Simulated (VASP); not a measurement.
# SnPt3 (Pm-3m) in VASP: further runs

Runs on SnPt3. Level: r2SCAN. Tasks: single point, relaxation of the atoms.

Program: VASP 6.6.1. These are calculated values, not measurements. Logs are shortened: lines on timing, memory, paths and dates and some standing lists are left out, and cuts for length are marked.

### Step 1. The cell of the first run

The structure is cubic, space group Pm-3m (No. 221). The conventional cell has a = 4.104 Å, b = 4.104 Å, c = 4.104 Å, α = 90.00°, β = 90.00°, γ = 90.00°. Within 3.8 Å of Sn (site symmetry m-3m) lie 12 Pt at 2.90 Å. Within 3.8 Å of Pt (site symmetry 4/mmm) lie 4 Sn at 2.90 Å and 8 Pt at 2.90 Å.

### Step 2. Single point, r2SCAN

Input file POSCAR:

```
SnPt3
1.0
    4.1041503700      0.0000000000      0.0000000000
    0.0000000000      4.1041503700      0.0000000000
    0.0000000000      0.0000000000      4.1041503700
Sn Pt
1 3
Direct
    0.0000000000      0.0000000000      0.0000000000
    0.0000000000      0.5000000000      0.5000000000
    0.5000000000      0.0000000000      0.5000000000
    0.5000000000      0.5000000000      0.0000000000
```

Input file INCAR.step1:

```
PREC     = Accurate       # precision mode
ENCUT    = 520            # plane-wave cutoff, eV
ISMEAR   = -1             # smearing method
SIGMA    = 0.1            # smearing width, eV
LREAL    = F              # projectors in reciprocal space
LASPH    = T              # aspherical terms in the spheres
NELM     = 80             # most SCF steps
NBANDS   = 30             # bands
GGA      = PE             # functional
ALGO     = Normal         # electronic algorithm
EDIFF    = 1E-4           # SCF threshold, eV
LWAVE    = T              # write WAVECAR
LCHARG   = F              # write CHGCAR
```

Input file INCAR.step2:

```
PREC     = Accurate       # precision mode
ENCUT    = 520            # plane-wave cutoff, eV
EDIFF    = 1E-6           # SCF threshold, eV
ISMEAR   = -1             # smearing method
SIGMA    = 0.1            # smearing width, eV
LREAL    = F              # projectors in reciprocal space
LASPH    = T              # aspherical terms in the spheres
NELM     = 80             # most SCF steps
ALGO     = Normal         # electronic algorithm
ISIF     = 2              # what is computed and relaxed
LWAVE    = F              # write WAVECAR
LCHARG   = F              # write CHGCAR
METAGGA  = R2SCAN         # meta-GGA
LMIXTAU  = T            
NBANDS   = 30             # bands
ISTART   = 1
```

Input file KPOINTS:

```
Automatic mesh
0
Gamma
  8 8 8
```

Potentials or basis: VASP PAW PBE potentials, release 64 (Sn_d, Pt).

Launch:

```sh
cat potpaw_PBE.64/Sn_d/POTCAR potpaw_PBE.64/Pt/POTCAR > POTCAR
cp INCAR.step1 INCAR
mpirun -np 1 vasp_std > vasp.out
cp INCAR.step2 INCAR
mpirun -np 1 vasp_std > vasp.out
```

OUTCAR:

```text
PREC = Accurate
   ENCUT = 520
   EDIFF = 1E-6
   ISMEAR = -1
   LREAL = F
   LASPH = T
   NELM = 80
   ISIF = 2
   METAGGA = R2SCAN
   ISTART = 1

 ion  position               nearest neighbor table
   1  0.000  0.000  0.000-   2 2.90   3 2.90   4 2.90   2 2.90   3 2.90   2 2.90   4 2.90   2 2.90
                             3 2.90   4 2.90   3 2.90   4 2.90
   2  0.000  0.500  0.500-   1 2.90   3 2.90   4 2.90   1 2.90   4 2.90   1 2.90   3 2.90   1 2.90
                             3 2.90   4 2.90   4 2.90   3 2.90
   3  0.500  0.000  0.500-   1 2.90   2 2.90   4 2.90   1 2.90   4 2.90   2 2.90   4 2.90   4 2.90
                             1 2.90   2 2.90   1 2.90   2 2.90
   4  0.500  0.500  0.000-   1 2.90   2 2.90   3 2.90   2 2.90   3 2.90   1 2.90   3 2.90   3 2.90
                             1 2.90   2 2.90   2 2.90   1 2.90

  LATTYP: Found a simple cubic cell.
 ALAT       =     4.1041503700

  Lattice vectors:

 A1 = (   4.1041503700,   0.0000000000,   0.0000000000)
 A2 = (   0.0000000000,   4.1041503700,   0.0000000000)
 A3 = (   0.0000000000,   0.0000000000,   4.1041503700)

Analysis of symmetry for initial positions (statically):
=====================================================================
 Subroutine PRICEL returns:
 Original cell was already a primitive cell.

 Routine SETGRP: Setting up the symmetry group for a
 simple cubic supercell.

 Subroutine GETGRP returns: Found 48 space group operations
 (whereof 48 operations were pure point group operations)
 out of a pool of 48 trial point group operations.

The static configuration has the point symmetry O_h .

Analysis of symmetry for dynamics (positions and initial velocities):
=====================================================================
 Subroutine PRICEL returns:
 Original cell was already a primitive cell.

 Routine SETGRP: Setting up the symmetry group for a
 simple cubic supercell.

 Subroutine GETGRP returns: Found 48 space group operations
 (whereof 48 operations were pure point group operations)
 out of a pool of 48 trial point group operations.

The dynamic configuration has the point symmetry O_h .

 Subroutine INISYM returns: Found 48 space group operations
 (whereof 48 operations are pure point group operations),
 and found     1 'primitive' translations

----------------------------------------------------------------------------------------

                                     Primitive cell

  volume of cell :      69.1305

  direct lattice vectors                    reciprocal lattice vectors
     4.104150370  0.000000000  0.000000000     0.243655790  0.000000000  0.000000000
     0.000000000  4.104150370  0.000000000     0.000000000  0.243655790  0.000000000
     0.000000000  0.000000000  4.104150370     0.000000000  0.000000000  0.243655790

  length of vectors
     4.104150370  4.104150370  4.104150370     0.243655790  0.243655790  0.243655790

  position of ions in fractional coordinates (direct lattice)
     0.000000000  0.000000000  0.000000000
     0.000000000  0.500000000  0.500000000
     0.500000000  0.000000000  0.500000000
     0.500000000  0.500000000  0.000000000

  ion indices of the primitive-cell ions
   primitive index   ion index
                 1           1
                 2           2
                 3           3
                 4           4

----------------------------------------------------------------------------------------

 KPOINTS: Automatic mesh

Automatic generation of k-mesh.
 Grid dimensions read from file:
 generate k-points for:    8    8    8

 Generating k-lattice:

  Cartesian coordinates                     Fractional coordinates (reciprocal lattice)
     0.030456974  0.000000000  0.000000000     0.125000000  0.000000000  0.000000000
     0.000000000  0.030456974  0.000000000     0.000000000  0.125000000  0.000000000
     0.000000000  0.000000000  0.030456974     0.000000000  0.000000000  0.125000000

  Length of vectors
     0.030456974  0.030456974  0.030456974

  Shift w.r.t. Gamma in fractional coordinates (k-lattice)
     0.000000000  0.000000000  0.000000000

 Subroutine IBZKPT returns following result:
 ===========================================

 Found     35 irreducible k-points:

 Following reciprocal coordinates:
            Coordinates               Weight
  0.000000  0.000000  0.000000      1.000000
  0.125000  0.000000  0.000000      6.000000
  0.250000  0.000000  0.000000      6.000000
  0.375000  0.000000  0.000000      6.000000
  0.500000  0.000000  0.000000      3.000000
  0.125000  0.125000  0.000000     12.000000
[... 16 lines left out ...]
  0.375000  0.375000  0.125000     24.000000
  0.500000  0.375000  0.125000     24.000000
 [... further k-points ...]
   k-points           NKPTS =     35   k-points in BZ     NKDIM =     35   number of bands    NBANDS=     30
   number of dos      NEDOS =    301   number of ions     NIONS =      4
   total plane-waves  NPLWV =  32768
   dimension x,y,z NGX =    32 NGY =   32 NGZ =   32
   dimension x,y,z NGXF=    64 NGYF=   64 NGZF=   64
   ions per type =               1   3
   NGX,Y,Z   is equivalent  to a cutoff of  12.96, 12.96, 12.96 a.u.
   NGXF,Y,Z  is equivalent  to a cutoff of  25.92, 25.92, 25.92 a.u.
 SYSTEM =  unknown system
   PREC   = accura    normal or accurate (medium, high low for compatibility)
   ISTART =      1    job   : 0-new  1-cont  2-samecut
   ICHARG =      0    charge: 1-file 2-atom 10-const
   ISPIN  =      1    spin polarized calculation?
   LNONCOLLINEAR =      F non collinear calculations
   LSORBIT =      F    spin-orbit coupling
   LASPH  =      T    aspherical Exc in radial PAW
   ENCUT  =  520.0 eV  38.22 Ry    6.18 a.u.   7.63  7.63  7.63*2*pi/ulx,y,z
   NELM   =     80;   NELMIN=  2; NELMDL=  0     # of ELM steps
   EDIFF  = 0.1E-05   stopping-criterion for ELM
   LREAL  =      F    real-space projection
   EDIFFG = 0.1E-04   stopping-criterion for IOM
   NSW    =      0    number of steps for IOM
   IBRION =     -1    ionic relax: 0-MD 1-quasi-New 2-CG
   NFREE  =      0    steps in history (QN), initial steepest desc. (CG)
   ISIF   =      2    stress and relaxation
   ISYM   =      2    0-nonsym 1-usesym 2-fastsym
   POTIM  = 0.5000    time-step for ionic-motion
   TEBEG  =    0.0;   TEEND  =   0.0 temperature during run
   PSTRESS=    0.0 pullay stress
   NELECT =      44.0000    total number of electrons
   NUPDOWN=      -1.0000    fix difference up-down
   EMIN   =  10.00;   EMAX   =-10.00  energy-range for DOS
   EFERMI =   0.00;   METHOD = LEGACY
   ISMEAR =    -1;   SIGMA  =   0.10  broadening in eV -4-tet -1-fermi 0-gaus
   EFERMI_NEDOS =   21; number of points for ismear=-14 and -15
   IALGO  =     38    algorithm
   IMIX   =      4    mixing-type and parameters
     AMIX     =   0.40;   BMIX     =  1.00
     AMIX_MAG =   1.60;   BMIX_MAG =  1.00
  volume/ion in A,a.u.               =      17.28       116.63
  Fermi-wavevector in a.u.,A,eV,Ry     =   1.408216  2.661141 26.981318  1.983071
  Thomas-Fermi vector in A             =   2.530396
   LORBIT       =      0    0 simple, 1 ext, 2 COOP (PROOUT), +10 PAW based schemes
   METAGGA = R2SCAN    functional components
   LHFCALC =     F    Hartree Fock is set to
   AEXX    =    0.0000 exact exchange contribution
   IVDW    =     0    specifies the selected vdW correction
   LEPSILON=     F    determine dielectric tensor
   LRPA    =     F    only Hartree local field effects (RPA)
 non-spin polarized calculation
  energy-cutoff  :      520.00
  volume of cell :       69.13
 maximum number of plane-waves:      1877
 NGX is ok and might be reduce to    32
   NGX = 15   NGY = 15   NGZ = 15

 number of electron      43.9999989 magnetization

 Free energy of the ion-electron system (eV)
  ---------------------------------------------------
  ext. energy  EPLUGINS =         0.00000000
  ---------------------------------------------------
  free energy    TOTEN  =      -180.70431002 eV

  energy without entropy =     -180.66289530  energy(sigma->0) =     -180.68360266

 E-fermi :  10.4435     XC(G=0): -13.7522

 val. band max:       10.3243391333   @ k =   0.1250   0.1250   0.0000
 cond. band min:      10.4614014227   @ k =   0.5000   0.3750   0.3750
 fundamental gap:      0.1370622894
 Fermi energy:        10.4435131265

 k-point     1 :       0.0000    0.0000    0.0000
  band No.  band energies     occupation
      1     -12.1570      2.00000
      2     -12.1570      2.00000
      3     -12.1487      2.00000
      4     -12.1487      2.00000
      5     -12.1487      2.00000
      6      -1.1846      2.00000
[... 22 lines left out ...]
     29      18.4874      0.00000
     30      18.4874      0.00000

 k-point     2 :       0.1250    0.0000    0.0000
  band No.  band energies     occupation
      1     -12.1555      2.00000
      2     -12.1524      2.00000
      3     -12.1484      2.00000
      4     -12.1473      2.00000
      5     -12.1473      2.00000
      6      -1.0143      2.00000
[... 22 lines left out ...]
     29      18.5392      0.00000
     30      19.1437      0.00000

 k-point     3 :       0.2500    0.0000    0.0000
  band No.  band energies     occupation
      1     -12.1517      2.00000
      2     -12.1477      2.00000
      3     -12.1441      2.00000
      4     -12.1441      2.00000
      5     -12.1412      2.00000
      6      -0.5184      2.00000
[... 22 lines left out ...]
     29      18.0185      0.00000
     30      18.9081      0.00000

 k-point     4 :       0.3750    0.0000    0.0000
  band No.  band energies     occupation
      1     -12.1480      2.00000
      2     -12.1470      2.00000
      3     -12.1408      2.00000
      4     -12.1408      2.00000
      5     -12.1300      2.00000
      6       0.2302      2.00000
[... 22 lines left out ...]
     29      18.1472      0.00000
     30      18.4877      0.00000

 k-point     5 :       0.5000    0.0000    0.0000
  band No.  band energies     occupation
      1     -12.1467      2.00000
      2     -12.1465      2.00000
      3     -12.1394      2.00000
      4     -12.1394      2.00000
      5     -12.1254      2.00000
      6       0.7940      2.00000
[... 22 lines left out ...]
     29      17.8890      0.00000
     30      18.7839      0.00000
[... 526 lines left out ...]
     29      19.6508      0.00000
     30      20.4635      0.00000

 k-point    22 :       0.5000    0.2500    0.1250
  band No.  band energies     occupation
      1     -12.1498      2.00000
      2     -12.1445      2.00000
      3     -12.1425      2.00000
      4     -12.1358      2.00000
      5     -12.1174      2.00000
      6       1.2322      2.00000
[... 22 lines left out ...]
     29      19.9490      0.00000
     30      20.2919      0.00000

 k-point    23 :       0.3750    0.3750    0.1250
  band No.  band energies     occupation
      1     -12.1549      2.00000
      2     -12.1435      2.00000
      3     -12.1431      2.00000
      4     -12.1332      2.00000
      5     -12.1142      2.00000
      6       1.2842      2.00000
[... 22 lines left out ...]
     29      19.7117      0.00000
     30      20.4430      0.00000

 k-point    24 :       0.5000    0.3750    0.1250
  band No.  band energies     occupation
      1     -12.1571      2.00000
      2     -12.1432      2.00000
      3     -12.1425      2.00000
      4     -12.1326      2.00000
      5     -12.1109      2.00000
      6       1.5284      2.00000
[... 22 lines left out ...]
     29      19.0170      0.00000
     30      20.4551      0.00000

 [... further k-points ...]

------------------------ aborting loop because EDIFF is reached ----------------------------------------

  FORCE on cell =-STRESS in cart. coord.  units (eV):
  Direction    XX          YY          ZZ          XY          YZ          ZX
  --------------------------------------------------------------------------------------
  -------------------------------------------------------------------------------------
  Total       -4.5629192     -4.5629192     -4.5629192     -0.0000000     -0.0000000      0.0000000
  in kB     -105.7507779   -105.7507779   -105.7507779     -0.0000000     -0.0000000      0.0000000
  external PRESSURE =    -105.7507779 kB  Pullay stress =       0.0000000 kB

 VOLUME and BASIS-vectors are now :
 -----------------------------------------------------------------------------
  energy-cutoff  :      520.00
  volume of cell :       69.13
      direct lattice vectors                 reciprocal lattice vectors
     4.104150370  0.000000000  0.000000000     0.243655790  0.000000000  0.000000000
     0.000000000  4.104150370  0.000000000     0.000000000  0.243655790  0.000000000
     0.000000000  0.000000000  4.104150370     0.000000000  0.000000000  0.243655790

 POSITION                                       TOTAL-FORCE (eV/Angst)
 -----------------------------------------------------------------------------------
      0.00000      0.00000      0.00000         0.000000      0.000000      0.000000
      0.00000      2.05208      2.05208         0.000000      0.000000      0.000000
      2.05208      0.00000      2.05208         0.000000      0.000000      0.000000
      2.05208      2.05208      0.00000         0.000000      0.000000      0.000000
 -----------------------------------------------------------------------------------
    total drift:                                0.000000     -0.000000     -0.000000

  FREE ENERGIE OF THE ION-ELECTRON SYSTEM (eV)
  ---------------------------------------------------
  free  energy   TOTEN  =      -180.7043100165 eV

  energy  without entropy=     -180.6628953009  energy(sigma->0) =     -180.68360266
```

Wall time 70 s (1 thread of Intel Xeon 6975P-C (Granite Rapids), shared host); peak memory 0.22 GiB.

Results:

```yaml
Free_energy: -180.7043 eV
Pressure: -10.6 GPa
Band_gap_on_the_k_mesh: zero (bands 22 and 23 overlap by 0.44 eV)
```

Caveat: the cell stands under tension; the PAW data sets were made with another functional, which shifts forces and pressure a little; spin-orbit coupling is left out, which moves the levels of the heavy elements.

(Continued in part 2 of 2.)

The gap in the log of VASP goes by the Fermi energy; the results here count the filled bands.